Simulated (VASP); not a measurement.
The electronic bands computed for BN, space group P6_3/mmc.

Computed with VASP 6.6.1: PBE; plane waves and PAW (B_GW, N_GW). Run with PAW datasets (B_GW, N_GW), PAW release PBE 64, 3×3×2 k-mesh, ENCUT 450 eV, ISMEAR 0, SIGMA 0.01 eV.

The highest empty bands on the path are converged less tightly, to about 0.1 eV. The electronic bands at the labelled points (eV, zero at the valence-band top; v1 is the highest filled band, c1 the lowest empty one):

| point | v4 | v3 | v2 | v1 | c1 | c2 | c3 | c4 |
| --- | --- | --- | --- | --- | --- | --- | --- | --- |
| Γ | -1.37 | -1.37 | -1.33 | -1.33 | 5.16 | 10.22 | 11.49 | 11.49 |
| 0.55 of the way | -4.33 | -3.19 | -3.13 | -2.47 | 7.29 | 8.28 | 8.80 | 10.41 |
| M | -4.19 | -4.12 | -1.49 | -0.48 | 4.21 | 5.57 | 9.47 | 9.89 |
| 0.45 of the way | -5.35 | -5.28 | -1.12 | -0.26 | 4.41 | 5.44 | 10.94 | 11.64 |
| K | -7.21 | -7.21 | -0.12 | -0.12 | 4.79 | 4.79 | 10.70 | 13.16 |
| 0.45 of the way | -4.34 | -4.29 | -3.72 | -1.95 | 7.80 | 7.93 | 8.11 | 12.40 |
| Γ | -1.37 | -1.37 | -1.33 | -1.33 | 5.16 | 10.22 | 11.49 | 11.49 |
| 0.45 of the way | -1.36 | -1.36 | -1.34 | -1.34 | 5.74 | 9.46 | 11.50 | 11.50 |
| A | -1.35 | -1.35 | -1.35 | -1.35 | 7.52 | 7.52 | 11.55 | 11.55 |
| 0.55 of the way | -3.48 | -3.48 | -3.16 | -3.16 | 7.94 | 7.94 | 10.06 | 10.06 |
| L | -4.16 | -4.16 | -0.97 | -0.97 | 4.67 | 4.67 | 9.85 | 9.85 |
| 0.45 of the way | -5.32 | -5.32 | -0.65 | -0.65 | 4.73 | 4.73 | 11.56 | 11.56 |
| H | -7.21 | -7.21 | -0.05 | -0.05 | 4.58 | 4.58 | 11.92 | 11.92 |
| 0.45 of the way | -4.32 | -4.32 | -2.90 | -2.90 | 7.56 | 7.56 | 10.91 | 10.91 |
| A | -1.35 | -1.35 | -1.35 | -1.35 | 7.52 | 7.52 | 11.55 | 11.55 |
| jump to L | -4.16 | -4.16 | -0.97 | -0.97 | 4.67 | 4.67 | 9.85 | 9.85 |
| 0.45 of the way | -4.18 | -4.13 | -1.31 | -0.64 | 4.32 | 5.21 | 9.66 | 9.90 |
| M | -4.19 | -4.12 | -1.49 | -0.48 | 4.21 | 5.57 | 9.47 | 9.89 |
| jump to K | -7.21 | -7.21 | -0.12 | -0.12 | 4.79 | 4.79 | 10.70 | 13.16 |
| 0.45 of the way | -7.21 | -7.21 | -0.09 | -0.09 | 4.70 | 4.70 | 10.96 | 13.30 |
| H | -7.21 | -7.21 | -0.05 | -0.05 | 4.58 | 4.58 | 11.92 | 11.92 |

Of the projections kept (B, N), the largest for each band there; the rest of the weight can lie on other orbitals:

| point | v4 | v3 | v2 | v1 | c1 | c2 | c3 | c4 |
| --- | --- | --- | --- | --- | --- | --- | --- | --- |
| Γ | N 0.70 | N 0.70 | N 0.70 | N 0.70 | N 0.99 | N 0.97 | B 0.82 | B 0.82 |
| M | N 0.60 | N 0.60 | N 0.83 | N 0.93 | B 0.98 | B 0.72 | B 0.54 | B 0.72 |
| K | B 0.53 | B 0.53 | N 0.99 | N 0.99 | B 0.95 | B 0.95 | - | N 0.79 |
| Γ | N 0.70 | N 0.70 | N 0.70 | N 0.70 | N 0.99 | N 0.97 | B 0.82 | B 0.82 |
| A | N 0.70 | N 0.70 | N 0.70 | N 0.70 | N 0.96 | N 0.96 | B 0.82 | B 0.82 |
| L | N 0.60 | N 0.60 | N 0.87 | N 0.87 | B 0.85 | B 0.85 | B 0.67 | B 0.67 |

The electronic bands as a text plot (rows in eV, shown from -8.0 to 9.9 only):

```
    9.5 |   +    ++          +              +              +++
    8.7 |    + ++         + +     +
    8.0 |    ++            +         ++++             ++++
    7.2 |    +++          + +      ++    +           +    +
    6.5 |   +   +        ++  +    +                 +
    5.8 | ++   + +++    ++    +           +                  +
    5.0 |+      +   +++++      +++         +++++  ++       ++ ++
    4.3 |        +++++                          ++         +++  +
    3.5 |
    2.8 |
    2.0 |
    1.3 |
    0.6 |
   -0.2 |        ********                      ****          ****
   -0.9 |       *  ***  ***                ****    *       **
   -1.7 |***  ** **      * *  ********    *              ** **
   -2.4 |  ***  *           * *       **            *   **
   -3.2 |   ****          *  *          **           ****
   -3.9 |**** ****         ******     **  ***         **   ***
   -4.7 |    *    **      ***    **   **     *       * **
   -5.4 |   **      *    ** **     ***  *     *     * *  **
   -6.1 |***         *  *  *  *****            *   * *
   -6.9 |     *      ***  *              *      *** *         ***
   -7.6 |      *      ****                       * *          ***
         Γ       M    K         Γ  A        L    H        A|LM|KH
```

Question: What are the main numbers here, and why do they look so?

The 16 valence electrons fill 8 bands exactly, which allows a gap. On this path the gap is indirect, 4.21 eV, with the valence top between K and Γ and the conduction bottom at M. The least direct gap is 4.63 eV.

Run time: 6.6 s on 8 MPI ranks of AMD EPYC 7R43 (Zen 3), shared host (VASP, SCF and bands, PBE, BN, 4 atoms, k-mesh 3×3×2, cutoff 450 eV).

[Lines on the potential files, build, host, timing and source positions are cut from VASP's logs without a mark.]

[Logs are printed without paths, hosts, clocks, repeated set-up lines and the standing remarks that a program may print on its own settings, such as how far it seeks lower states.]

[Hosts, paths, dates, database ids (printed as entryN), source tags and the programs' standing remarks are cut or masked in the printed files.]

[Pressures printed for these runs are not shown converged in the cutoff: they can be off by several GPa and have the wrong sign.]

[In band tables of VASP the shares of atoms and orbitals are scaled to a sum of 1 inside the atoms' spheres.]
